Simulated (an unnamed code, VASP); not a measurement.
## Na3SbO3 (I-43m): VASP beside the unnamed code

Wanted: the spread between two codes on one cell, functional and k mesh. The structure shown is the start of the unnamed-code relaxation below; VASP solves that cell, so the two are compared at the walk's first step.

Method: plane waves, with VASP 6.6.1 beside it; PBE, in the unnamed code.

## 1. The structure

Symmetry: I-43m, No. 217, cubic system. Conventional cell: a = 9.442 Å, b = 9.442 Å, c = 9.442 Å, α = 90.00°, β = 90.00°, γ = 90.00°. Na has 5 O at 2.36 to 2.42 Å nearest. Nearest to Sb lie 3 O at 1.96 Å. Nearest to O lie 1 Sb at 1.96 Å and 5 Na at 2.36 to 2.42 Å. Farther neighbours and most contacts between anions are not listed.

## 2. The unnamed code: relaxation, PBE

The unnamed code runs on its default PAW (the set named soft_2) files.

The two programs are compared at the cell with which this relaxation starts, whose forces are those of its first step.

input.yaml reads:

```yaml
crystal:
  lattice:
    - [-4.7209114, 4.7209114, 4.7209114]
    - [4.7209114, -4.7209114, 4.7209114]
    - [4.7209114, 4.7209114, -4.7209114]
  atoms:
    - { symbol: Na, position: [0.72279374, 1.0, 0.47965372] }
    - { symbol: Na, position: [0.72279374, 0.47965372, 1.0] }
    - { symbol: Na, position: [0.24314002, 0.52034628, 0.52034628] }
    - { symbol: Na, position: [0.52034628, 0.24314002, 0.52034628] }
    - { symbol: Na, position: [0.27720626, 0.75685998, 0.27720626] }
    - { symbol: Na, position: [0.47965372, 1.0, 0.72279374] }
    - { symbol: Na, position: [0.47965372, 0.72279374, 1.0] }
    - { symbol: Na, position: [0.27720626, 0.27720626, 0.75685998] }
    - { symbol: Na, position: [1.0, 0.47965372, 0.72279374] }
    - { symbol: Na, position: [1.0, 0.72279374, 0.47965372] }
    - { symbol: Na, position: [0.75685998, 0.27720626, 0.27720626] }
    - { symbol: Na, position: [0.52034628, 0.52034628, 0.24314002] }
    - { symbol: Sb, position: [0.71026381, 0.71026381, 0.71026381] }
    - { symbol: Sb, position: [1.0, 0.28973619, 1.0] }
    - { symbol: Sb, position: [0.28973619, 1.0, 1.0] }
    - { symbol: Sb, position: [1.0, 1.0, 0.28973619] }
    - { symbol: O, position: [0.26017858, 0.77831838, 0.77831838] }
    - { symbol: O, position: [0.4818602, 0.0, 0.22168162] }
    - { symbol: O, position: [0.4818602, 0.22168162, 0.0] }
    - { symbol: O, position: [0.77831838, 0.77831838, 0.26017858] }
    - { symbol: O, position: [0.0, 0.4818602, 0.22168162] }
    - { symbol: O, position: [0.0, 0.22168162, 0.4818602] }
    - { symbol: O, position: [0.73982142, 0.5181398, 0.5181398] }
    - { symbol: O, position: [0.5181398, 0.5181398, 0.73982142] }
    - { symbol: O, position: [0.5181398, 0.73982142, 0.5181398] }
    - { symbol: O, position: [0.22168162, 0.4818602, 0.0] }
    - { symbol: O, position: [0.22168162, 0.0, 0.4818602] }
    - { symbol: O, position: [0.77831838, 0.26017858, 0.77831838] }
basis:
  ecutwfc: 420
  xc_grid: 2
hamiltonian:
  xc: pbe
kpoints:
  mp_grid: { grid: [4, 4, 4] }
scf:
  occupations: { method: fermi_dirac, width: 0.01 }
  max_iter: 150
output:
  forces: true
  stress: true
relax:
  f_tol: 0.01
  max_steps: 60
  cell: {}
checkpoint:
  write: "../pbe.run"
  compress: false
  write_wavefunctions: false
  write_every: 100000
```

Launch:

```sh
$ dft run input.yaml --threads 4 --pin off --max-ram 5652MiB --backend cpu --events-out ev --progress --plain --runs-dir out
```

Numbers of over 12 decimals in the logs are rounded to 6 here.

Log:

```text
Engine: dft, aarch64-unknown-linux-gnu
Pseudopotentials: kind: paw
Pseudopotential: Na, paw, valence charge 9, recommended cutoff 420 eV (normal), Na.paw
Pseudopotential: Sb, paw, valence charge 15, recommended cutoff 420 eV (normal), Sb.paw
Pseudopotential: O, paw, valence charge 6, recommended cutoff 420 eV (normal), O.paw
Functional definition: PBE
  parameter kappa = 0.804
  parameter beta = 0.066725
  exchange = pbe_x(kappa = kappa, mu = beta*pi^2/3)
  correlation = pbe_c(beta = beta)
Crystal: 28 atoms, lattice volume = 420.860 Å³
Basis set: ecut = 420 eV, 8247 PW (Γ), exchange–correlation on 120×120×120 points (8 copies of the dense FFT grid, shifted against one another)
Bands: 148, of which v1, the nominal top of the filled ones, is band 120 counted from 1 (119 counted from 0)
Symmetry: 24 space group operations
Space group: I-43m (ITA 217), of the structure as read, at distance tolerance 7.5e-5 Å
k-points: 8 of 64 (time reversal used)
Non-local potential: Na, projectors of the file, l = 0: 3, l = 1: 2, l = 2: 1
Non-local potential: Sb, projectors of the file, l = 0: 2, l = 1: 2, l = 2: 2, l = 3: 2
Non-local potential: O, projectors of the file, l = 0: 2, l = 1: 2, l = 2: 1
PAW form: soft (Blöchl's): semilocal exchange-correlation on the pseudo side does not see the compensation charge
PAW one-centre angular grid: Na, 110 points (default); XC on 64 Gauss nodes
PAW one-centre angular grid: Sb, 590 points (default); XC on 64 Gauss nodes
PAW one-centre angular grid: O, 110 points (default); XC on 64 Gauss nodes
Initial density: superposition of atomic densities (neutral atoms: chi_scale 0, normalization atom), corrected by the library's trained network
Initial wavefunctions: pseudopotential atomic-orbital guess
Functional: x = pbe(κ = 0.804, μ = 0.219515), c = pbe(β = 0.066725)
SCF iter   1: F=—  HF=-50597.435625 eV  |F-HF|=—  |Δ(HF+E_count)|=         —  Δρ=1.54e-3  dr2=8.62e-3  ethr=1.77e-3  ⟨swp⟩=6.0  Hψ=4561  notcnv=0  defer=17
preconditioner: auto → Resta (q_TF=auto, 2.484 Å⁻¹)  ε∞=2.6  [insulator: Δε(μ)=3.148 eV  Ē_g=19.152 eV  σ=0.010 eV  W_gap=1.00  n_scr=86 (ndim 8)  ℏωp=24.0 eV  f_vac=0.095  D(μ)=0.00/eV (n_scr^D=0)  ε∞_Penn≈2.6]
SCF iter   2: F=—  HF=-50597.431534 eV  |F-HF|=—  |Δ(HF+E_count)|=   4.09e-3  Δρ=9.14e-4  dr2=2.22e-3  ethr=3.59e-6  ⟨swp⟩=2.2  Hψ=2380  notcnv=0  defer=180
SCF iter   3: F=—  HF=-50597.434703 eV  |F-HF|=—  |Δ(HF+E_count)|=   3.17e-3  Δρ=4.00e-4  dr2=6.89e-4  ethr=9.25e-7  ⟨swp⟩=2.0  Hψ=1368  notcnv=0  defer=180
SCF iter   4: F=—  HF=-50597.436355 eV  |F-HF|=—  |Δ(HF+E_count)|=   1.65e-3  Δρ=1.73e-4  dr2=1.27e-4  ethr=2.87e-7  ⟨swp⟩=2.0  Hψ=1836  notcnv=0  defer=180
SCF iter   5: F=—  HF=-50597.436433 eV  |F-HF|=—  |Δ(HF+E_count)|=   7.79e-5  Δρ=8.41e-5  dr2=3.52e-5  ethr=5.28e-8  ⟨swp⟩=2.0  Hψ=1875  notcnv=0  defer=180
SCF iter   6: F=—  HF=-50597.436341 eV  |F-HF|=—  |Δ(HF+E_count)|=   9.27e-5  Δρ=1.73e-5  dr2=1.93e-6  ethr=1.47e-8  ⟨swp⟩=2.0  Hψ=1860  notcnv=0  defer=180
SCF iter   7: F=—  HF=-50597.436344 eV  |F-HF|=—  |Δ(HF+E_count)|=   2.95e-6  Δρ=9.24e-6  dr2=2.37e-7  ethr=8.05e-10  ⟨swp⟩=2.0  Hψ=1964  notcnv=0  defer=180
SCF iter   8: F=-50597.436344 eV  HF=-50597.436344 eV  |F-HF|=6.64e-9  |Δ(HF+E_count)|=   6.54e-9  Δρ=1.35e-6  dr2=8.87e-9  ethr=4.17e-11  ⟨swp⟩=4.0  Hψ=3689  notcnv=0
SCF 1 converged in 8 iterations: F = -50597.436344 eV  dr2 = 8.87e-9
  greatest PAW one-centre occupation: 0.999 electrons in one spin orbital (limit 2), on the Na atom at site 2 (counted from 0), in its partial waves of l = 0
relax step   1: F+E_penalty+E_count = -50597.43634362 eV  Δ(F+E_penalty+E_count) = +0.000e0 eV  max|allowed force component| = 3.415e-1 eV/Å  Δτ_max = 0.0000 Å  P = +3.539 GPa  Ω = 420.860 Å³  (8 SCF iters, dr2 threshold 1.00e-7 eV, accepted)
[...]
relax step   7: F+E_penalty+E_count = -50597.67906086 eV  Δ(F+E_penalty+E_count) = +3.391e-3 eV  max|allowed force component| = 3.932e-3 eV/Å  Δτ_max = 0.0056 Å  P = +0.019 GPa  Ω = 445.871 Å³  energy of the carried Pulay correction = -5.312e-3 eV  (6 SCF iters, dr2 threshold 1.48e-7 eV, accepted)
[...]
relax step   8: F+E_penalty+E_count = -50597.68366158 eV  Δ(F+E_penalty+E_count) = -4.601e-3 eV  max|allowed force component| = 4.020e-3 eV/Å  Δτ_max = 0.0000 Å  P = +0.027 GPa  Ω = 445.871 Å³  stress off target by 2.71e-2 GPa  SCF on the basis re-selected at this cell (its energy is not comparable with the rows above)  (7 SCF iters)
basis re-selected at this cell: Δ(F+E_penalty+E_count) = -4.601e-3 eV, ΔP = +0.008 GPa vs the last step (what re-selecting the basis moved, of the pressure what is left beyond the Pulay correction that the steps carried, after the strain that the cell walked since its last selection, with what the two solves' SCF thresholds leave and, on support functions, any second-order correction that the steps lacked; it is no m [...]
SCF converged after 7 iterations
Free energy (F): -50597.683662 eV
Harris-Foulkes:  -50597.683662 eV  (|F-HF|=6.91e-10)
Internal energy: -50597.683662 eV  (E = F + TS)
E sigma→0 (E₀):  -50597.683662 eV
Fermi energy:    6.282269 eV
--- Per-component energies (eV) ---
  E_band       = -3345.868730
  E_kinetic    = 4386.128840
  E_local      = -26418.094122  (includes V_loc(G=0)·N_el)
  E_nonlocal   = 3420.026888
  E_hartree    = 10145.701128
  E_xc         = -1917.216756
  E_vxc        = -2128.922400  (∫ρ·V_xc dr)
  E_paw        = -23363.192310  (= ΣΔE_a)
  E_vpaw       = -2896.438870  (= ΣTr[D̂ρ^β])
  E_aug_tail   = 0.028505  (compensation charges beyond the density's cutoff)
  E_ewald      = -16851.065835
  E_smearing   = -0.000000  (= −TS)
  E_closure    = 0.000000  (closes the sum)
  Σ components = -50597.683662   (vs F -50597.683662, Δ=0.00e0)
--- Forces (eV/Å), atoms counted from 1 ---
  atom   1  Na    -0.00011242     0.00147306     0.00011242
  atom   2  Na    -0.00011242     0.00011242     0.00147306
  atom   3  Na    -0.00147306     0.00011242     0.00011242
  atom   4  Na     0.00011242    -0.00147306     0.00011242
  atom   5  Na    -0.00011242    -0.00147306    -0.00011242
  atom   6  Na     0.00011242     0.00147306    -0.00011242
  atom   7  Na     0.00011242    -0.00011242     0.00147306
  atom   8  Na    -0.00011242    -0.00011242    -0.00147306
  atom   9  Na     0.00147306     0.00011242    -0.00011242
  atom  10  Na     0.00147306    -0.00011242     0.00011242
  atom  11  Na    -0.00147306    -0.00011242    -0.00011242
  atom  12  Na     0.00011242     0.00011242    -0.00147306
  atom  13  Sb     0.00180633     0.00180633     0.00180633
  atom  14  Sb    -0.00180633     0.00180633    -0.00180633
  atom  15  Sb     0.00180633    -0.00180633    -0.00180633
  atom  16  Sb    -0.00180633    -0.00180633     0.00180633
  atom  17  O     -0.00401983    -0.00233681    -0.00233681
  atom  18  O      0.00233681     0.00401983    -0.00233681
  atom  19  O      0.00233681    -0.00233681     0.00401983
  atom  20  O     -0.00233681    -0.00233681    -0.00401983
  atom  21  O      0.00401983     0.00233681    -0.00233681
  atom  22  O      0.00401983    -0.00233681     0.00233681
  atom  23  O     -0.00401983     0.00233681     0.00233681
  atom  24  O      0.00233681     0.00233681    -0.00401983
  atom  25  O      0.00233681    -0.00401983     0.00233681
  atom  26  O     -0.00233681     0.00233681     0.00401983
  atom  27  O     -0.00233681     0.00401983     0.00233681
  atom  28  O     -0.00233681    -0.00401983    -0.00233681
  max |Σ_I F_I| component: 1.17e-17 eV/Å
--- Stress (GPa, compression-positive) ---
        0.027053       0.000000       0.000000
       -0.000000       0.027053      -0.000000
        0.000000      -0.000000       0.027053
  P = ⅓ Tr σ = 0.0271 GPa (0.271 kbar)
--- Relaxed structure (6 steps of the walk, 6 accepted, 2 SCFs on fresh bases) ---
  F+E_penalty+E_count = -50597.68366158 eV   max|allowed force component| = 4.020e-3 eV/Å   (the final SCF, on the basis selected at the relaxed cell)
  cell:  # Å, volume = 445.8706 Å³
    - [-4.812635, 4.812635, 4.812635]
    - [4.812635, -4.812635, 4.812635]
    - [4.812635, 4.812635, -4.812635]
  atoms:
    - { symbol: Na, position: [0.725398, 1.0, 0.481134] }
    - { symbol: Na, position: [0.725398, 0.481134, 1.000000] }
    - { symbol: Na, position: [0.244263, 0.518866, 0.518866] }
    - { symbol: Na, position: [0.518866, 0.244263, 0.518866] }
    - { symbol: Na, position: [0.274602, 0.755737, 0.274602] }
    - { symbol: Na, position: [0.481134, 1.000000, 0.725398] }
    - { symbol: Na, position: [0.481134, 0.725398, 1.000000] }
    - { symbol: Na, position: [0.274602, 0.274602, 0.755737] }
    - { symbol: Na, position: [1.000000, 0.481134, 0.725398] }
    - { symbol: Na, position: [1.0, 0.725398, 0.481134] }
    - { symbol: Na, position: [0.755737, 0.274602, 0.274602] }
    - { symbol: Na, position: [0.518866, 0.518866, 0.244263] }
    - { symbol: Sb, position: [0.709459, 0.709459, 0.709459] }
    - { symbol: Sb, position: [1.0, 0.290541, 1.0] }
    - { symbol: Sb, position: [0.290541, 1.0, 1.0] }
    - { symbol: Sb, position: [1.000000, 1.000000, 0.290541] }
    - { symbol: O, position: [0.259458, 0.779367, 0.779367] }
    - { symbol: O, position: [0.480091, 0.0, 0.220633] }
    - { symbol: O, position: [0.480091, 0.220633, 0.0] }
    - { symbol: O, position: [0.779367, 0.779367, 0.259458] }
    - { symbol: O, position: [0.0, 0.480091, 0.220633] }
    - { symbol: O, position: [0.0, 0.220633, 0.480091] }
    - { symbol: O, position: [0.740542, 0.519909, 0.519909] }
    - { symbol: O, position: [0.519909, 0.519909, 0.740542] }
    - { symbol: O, position: [0.519909, 0.740542, 0.519909] }
    - { symbol: O, position: [0.220633, 0.480091, 0.0] }
    - { symbol: O, position: [0.220633, 0.0, 0.480091] }
    - { symbol: O, position: [0.779367, 0.259458, 0.779367] }
```

It took 94 s on 4 threads of Arm Neoverse V2, shared host.

The column dr2 measures how far the density is from self-consistency, as an energy; F and HF (Harris–Foulkes) agree once it is small.

[end of part 1 of 2]

[Lines on the potential files, build, host, timing and source positions are cut from VASP's logs without a mark.]

[Logs are printed without paths, hosts, clocks, repeated set-up lines and the standing remarks that a program may print on its own settings, such as how far it seeks lower states.]

[Hosts, paths, dates, database ids (printed as entryN), source tags and the programs' standing remarks are cut or masked in the printed files.]

[VASP runs that did not converge can be left out without a line of their own.]
